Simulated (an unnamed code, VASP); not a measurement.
# YSb in two plane-wave programs, part 2 of 2

One calculation is typed for both programs; each brings its own data sets and cutoff. How far apart do they land?  The structure shown is the end of the VASP relaxation below.

VASP 6.6.1 and the unnamed code.

So far: Starting point; VASP: relaxation, PBEsol; the unnamed code: single point, PBEsol.

The database entry behind the starting cell differs from later determinations by our own check (about 0.5 % long), so it need not match the best structure at ambient conditions.

**4. Comparison**

Known differences besides the PAW data sets themselves: the data sets hold 104 valence electrons in the unnamed code (default PAW (the set named soft_2) files) and 64 in VASP; the cutoff is 420 eV in the unnamed code and 300 eV in VASP (PREC = Normal); the unnamed code makes its cores anew for this functional, VASP keeps those of its PBE data sets; VASP leaves aspherical gradient terms in its spheres out (LASPH is not set), the unnamed code keeps them. Total energies have different zeros and are not compared.

Forces (eV/Å; atoms numbered as in POSCAR):

```
atom       unnamed x, y, z          VASP x, y, z
  Y1   0.000, 0.000, 0.771   0.000, 0.000, 0.767
  Y2  0.000, 0.000, -0.113  0.000, 0.000, -0.106
  Y3   0.000, 0.000, 0.004  0.000, 0.000, -0.005
  Y4  0.000, 0.000, -0.008  0.000, 0.000, -0.008
 Sb5  0.000, 0.000, -0.398  0.000, 0.000, -0.405
 Sb6  0.000, 0.000, -0.226  0.000, 0.000, -0.227
 Sb7  0.000, 0.000, -0.021  0.000, 0.000, -0.021
 Sb8  0.000, 0.000, -0.008   0.000, 0.000, 0.005
```

The forces differ by 4.0 meV/Å r.m.s., which is 2.2 % of the r.m.s. force of 0.18 eV/Å (both taken over all components, held atoms included). On this mesh VASP finds no gap and the other program does.

**5. The unnamed code: band structure, PBEsol**

Levels along a path test the potential and the projectors away from the mesh points.

Contents of input.yaml:

```yaml
crystal:
  lattice:
    - [4.3769909755, 0.0, 0.0]
    - [0.0, 4.3769909755, 0.0]
    - [0.0, 0.0, 24.285]
  atoms:
    - { symbol: "Y", position: [0.0, 0.0, 0.30883261] }
    - { symbol: "Y", position: [0.5, 0.5, 0.43627754] }
    - { symbol: "Y", position: [0.0, 0.0, 0.5628626757] }
    - { symbol: "Y", position: [0.5, 0.5, 0.6829530631] }
    - { symbol: Sb, position: [0.5, 0.5, 0.30883261] }
    - { symbol: Sb, position: [0.0, 0.0, 0.43627754] }
    - { symbol: Sb, position: [0.5, 0.5, 0.56096657] }
    - { symbol: Sb, position: [0.0, 0.0, 0.6918664872] }
hamiltonian:
  xc: pbesol
  pseudopotentials: { kind: paw }
kpoints:
  mp_grid: { grid: [6, 6, 1] }
  band_path:
    path:
      - [0.5, 0.5, 0.0]
      - [0.46154, 0.46154, 0.0]
      - [0.42308, 0.42308, 0.0]
      - [0.34615, 0.34615, 0.0]
      - [0.30769, 0.30769, 0.0]
      - [0.23077, 0.23077, 0.0]
      - [0.19231, 0.19231, 0.0]
      - [0.15385, 0.15385, 0.0]
      - [0.07692, 0.07692, 0.0]
      - [0.03846, 0.03846, 0.0]
      - [0.0, 0.0, 0.0]
      - [0.0, 0.03846, 0.0]
      - [0.0, 0.07692, 0.0]
      - [0.0, 0.15385, 0.0]
      - [0.0, 0.19231, 0.0]
      - [0.0, 0.26923, 0.0]
      - [0.0, 0.30769, 0.0]
      - [0.0, 0.38462, 0.0]
      - [0.0, 0.42308, 0.0]
      - [0.0, 0.46154, 0.0]
      - [0.0, 0.5, 0.0]
      - [0.03846, 0.5, 0.0]
      - [0.11538, 0.5, 0.0]
      - [0.15385, 0.5, 0.0]
      - [0.19231, 0.5, 0.0]
      - [0.26923, 0.5, 0.0]
      - [0.30769, 0.5, 0.0]
      - [0.38462, 0.5, 0.0]
      - [0.42308, 0.5, 0.0]
      - [0.5, 0.5, 0.0]
    npoints: 1
scf:
  occupations: { method: gaussian, width: 0.05 }
  n_extra_bands: 10
efield:
  axis: 3
  dipole_correction: true
  ramp_width: 0.04
output:
  forces: true
  eigenvalues: true
  write_density: true
  write_potential: true
  elf: true
  volumetric_format: npy
```

Run with:

```
dft run input.yaml --threads 4 --pin off --max-ram 9216MiB --backend cpu --events-out ev --progress --plain --runs-dir out
```

Numbers of over 12 decimals in the logs are rounded to 6 here.

The log of the run:

```text
[...]
Crystal: 8 atoms, lattice volume = 465.253 Å³
Basis set: ecut = 420 eV, 9169 PW (Γ), exchange–correlation on 60×60×360 points (8 copies of the dense FFT grid, shifted against one another)
Bands: 62, of which v1, the nominal top of the filled ones, is band 52 counted from 1 (51 counted from 0)
Symmetry: 8 space group operations
[...]
k-point 0: bands = [... 48 lower, 2.7778, 3.1169, 3.1429, 3.1429, 3.5942, 3.5942, 3.6178, 4.0963, ... 6 higher]
  k-point 1: bands = [... 48 lower, 2.2709, 2.5125, 2.5840, 2.7808, 3.7369, 4.0054, 4.3568, 4.4678, ... 6 higher]
  k-point 2: bands = [... 48 lower, 1.8123, 1.8774, 1.9794, 1.9927, 4.5927, 4.8248, 4.9494, 4.9521, ... 6 higher]
  k-point 9: bands = [... 48 lower, 1.9566, 1.9566, 2.5333, 2.6234, 3.1533, 3.1533, 4.4245, 4.4245, ... 6 higher]
[key lines of the parts left out:]
SCF converged after 8 iterations
Free energy (F): -40820.644385 eV
Fermi energy:    3.151739 eV
Dipole field:    D = -0.014362 V/Å  (p = -0.036927 e·Å, saw-weighted, corrected)
Work function:   Φ+ = 4.0994 eV   Φ− = 3.7506 eV
```

The job ended after 17 s (4 threads of Arm Neoverse V2, shared host; peak memory 1.3 GiB).

**6. VASP: band structure, PBEsol**

The same cell, functional, mesh and smearing now go to VASP, with its own data sets and cutoff.

Contents of INCAR:

```
SYSTEM = YSb
PREC = Normal
ENCUT = 300
EDIFF = 1E-06
NELM = 120
ISMEAR = 0
SIGMA = 0.05
LREAL = .FALSE.
ALGO = Fast
GGA = PS
NBANDS = 52
LORBIT = 11
LWAVE = .TRUE.
LCHARG = .TRUE.
IDIPOL = 3
LDIPOL = .TRUE.
DIPOL = 0.5 0.5 0.499
LVHAR = .TRUE.
LVACPOTAV = .TRUE.
LELF = .TRUE.
NEDOS = 1500
```

Contents of POSCAR:

```
YSb
1.0
    4.3769909755      0.0000000000      0.0000000000
    0.0000000000      4.3769909755      0.0000000000
    0.0000000000      0.0000000000     24.2850000000
Y Sb
4 4
Direct
    0.0000000000      0.0000000000      0.3088326100
    0.5000000000      0.5000000000      0.4362775400
    0.0000000000      0.0000000000      0.5628626757
    0.5000000000      0.5000000000      0.6829530631
    0.5000000000      0.5000000000      0.3088326100
    0.0000000000      0.0000000000      0.4362775400
    0.5000000000      0.5000000000      0.5609665700
    0.0000000000      0.0000000000      0.6918664872
```

Contents of KPOINTS:

```
Automatic mesh
0
Gamma
6 6 1
0 0 0
```

Contents of KPOINTS_OPT:

```
Line mode
14
Line-mode
Reciprocal
  0.50000000   0.50000000   0.00000000 M
  0.00000000   0.00000000   0.00000000 GAMMA

  0.00000000   0.00000000   0.00000000 GAMMA
  0.00000000   0.50000000   0.00000000 X

  0.00000000   0.50000000   0.00000000 X
  0.50000000   0.50000000   0.00000000 M
```

PAW data sets: Y_sv and Sb (PBE family, release 64).

Run with:

```
mpirun -np 2 vasp_std
```

The log of the run:

```text
[banner, memory and clock lines left out]
running    2 mpi-ranks, on    1 nodes
[...]
[... a notice as in an earlier step ...]

 LDA part: xc-table for (Slater+PW92), standard interpolation
 POSCAR, INCAR and KPOINTS ok, starting setup
[...]
entering main loop
       N       E                     dE             d eps       ncg     rms          rms(c)
DAV:   1     0.274546721498E+03    0.27455E+03   -0.21166E+04  1256   0.685E+02
DAV:   2    -0.246027800044E+02   -0.29915E+03   -0.28467E+03  1248   0.206E+02
DAV:   3    -0.531589446821E+02   -0.28556E+02   -0.28161E+02  1480   0.448E+01
DAV:   4    -0.575223669927E+02   -0.43634E+01   -0.43157E+01  1880   0.153E+01
[...]
RMM:  19    -0.534412768683E+02   -0.14898E-03   -0.12001E-04  1811   0.247E-02    0.387E-02
RMM:  20    -0.534414079494E+02   -0.13108E-03   -0.68466E-05  1702   0.158E-02    0.280E-02
RMM:  21    -0.534415111626E+02   -0.10321E-03   -0.30979E-05  1630   0.105E-02    0.226E-02
WARNING in EDDRMM: call to ZHEGV failed, returncode =   6  3     16
[...]
1 F= -.53441647E+02 E0= -.53439889E+02  d E =-.351587E-02
 Start KPOINTS_OPT (optional k-point list driver)
k-point batch [1-10\42]
       N       E                     dE             ncg
DAV:   1    -0.655671693992E+04   -0.17429E+05     1320
DAV:   2    -0.931305927338E+04   -0.27563E+04     1248
DAV:   3    -0.959407436280E+04   -0.28102E+03     1480
DAV:   4    -0.963684287375E+04   -0.42769E+02     1876
DAV:   5    -0.963839078462E+04   -0.15479E+01     1464
DAV:   6    -0.963842188985E+04   -0.31105E-01     1660
DAV:   7    -0.963842282447E+04   -0.93462E-03     1560
DAV:   8    -0.963842283841E+04   -0.13937E-04     1444
DAV:   9    -0.963842283875E+04   -0.33907E-06     1064
[...]
k-point batch [41-42\42]
       N       E                     dE             ncg
DAV:   1     0.958604943127E+04   -0.43939E+04      256
DAV:   2     0.904657173260E+04   -0.53948E+03      248
DAV:   3     0.899116577514E+04   -0.55406E+02      304
DAV:   4     0.898420001147E+04   -0.69658E+01      372
DAV:   5     0.898396671210E+04   -0.23330E+00      320
DAV:   6     0.898396317356E+04   -0.35385E-02      328
DAV:   7     0.898396303182E+04   -0.14173E-03      320
DAV:   8     0.898396302965E+04   -0.21750E-05      272
DAV:   9     0.898396302960E+04   -0.47212E-07      224
 writing wavefunctions
```

From OUTCAR (step 6):

```text
  Total       -5.6131742     -5.6131742     -1.2862247      0.0000000      0.0000000      0.0000000
  in kB      -19.3299038    -19.3299038     -4.4293299      0.0000000      0.0000000      0.0000000
  external PRESSURE =     -14.3630459 kB  Pullay stress =       0.0000000 kB

 POSITION                                       TOTAL-FORCE (eV/Angst)
 -----------------------------------------------------------------------------------
      0.00000      0.00000      7.50000         0.000000      0.000000      0.764358
      2.18850      2.18850     10.59500         0.000000      0.000000     -0.110056
      0.00000      0.00000     13.66912         0.000000      0.000000      0.000105
      2.18850      2.18850     16.58552         0.000000      0.000000     -0.003947
      2.18850      2.18850      7.50000         0.000000     -0.000000     -0.406286
      0.00000      0.00000     10.59500         0.000000      0.000000     -0.227443
      2.18850      2.18850     13.62307        -0.000000     -0.000000     -0.021483
      0.00000      0.00000     16.80198         0.000000      0.000000      0.004751
 -----------------------------------------------------------------------------------
    total drift:                                0.000000      0.000000      0.000653

  FREE ENERGIE OF THE ION-ELECTRON SYSTEM (eV)
  ---------------------------------------------------
  free  energy   TOTEN  =       -53.4416472830 eV

  energy  without entropy=      -53.4381314131  energy(sigma->0) =      -53.43988935

[... 1 part as in an earlier step ...]

[... 2 further parts left out ...]
[key lines of the parts left out:]
E-fermi :   0.6547
```

**7. Comparison**

The two programs side by side:

```
                                   quantity  unnamed  VASP  difference
 work function, lower of the two faces (eV)    3.75  3.75        0.00
work function, higher of the two faces (eV)    4.10  4.10        0.00
```

Forces (eV/Å; atoms numbered as in POSCAR):

```
atom       unnamed x, y, z          VASP x, y, z
  Y1   0.000, 0.000, 0.771   0.000, 0.000, 0.764
  Y2  0.000, 0.000, -0.113  0.000, 0.000, -0.110
  Y3   0.000, 0.000, 0.004   0.000, 0.000, 0.000
  Y4  0.000, 0.000, -0.008  0.000, 0.000, -0.004
 Sb5  0.000, 0.000, -0.398  0.000, 0.000, -0.406
 Sb6  0.000, 0.000, -0.226  0.000, 0.000, -0.227
 Sb7  0.000, 0.000, -0.021  0.000, 0.000, -0.021
 Sb8  0.000, 0.000, -0.008   0.000, 0.000, 0.005
```

The forces differ by 3.6 meV/Å r.m.s., which is 2.0 % of the r.m.s. force of 0.18 eV/Å (both taken over all components). Levels from 3 eV below to 2 eV above the Fermi level differ by 4 meV r.m.s. and 12 meV at most; each VASP level is matched to the nearest of the unnamed code, which flatters the figure a little.

**8. Outcome**

| Item | Value |
| --- | --- |
| r.m.s. force difference (single point, PBEsol) | 4.0 meV/Å |
| r.m.s. difference of levels near the Fermi level (band structure, PBEsol) | 4.3 meV |

What this shows: The r.m.s. force difference is 4.0 meV/Å (single point, PBEsol), within the 12 meV/Å picked in this series as the mark of a large difference. How closely two codes agree says nothing of how well the functional describes the real material.

[Lines on the potential files, build, host, timing and source positions are cut from VASP's logs without a mark.]

[Logs are printed without paths, hosts, clocks, repeated set-up lines and the standing remarks that a program may print on its own settings, such as how far it seeks lower states.]

[Hosts, paths, dates, database ids (printed as entryN), source tags and the programs' standing remarks are cut or masked in the printed files.]
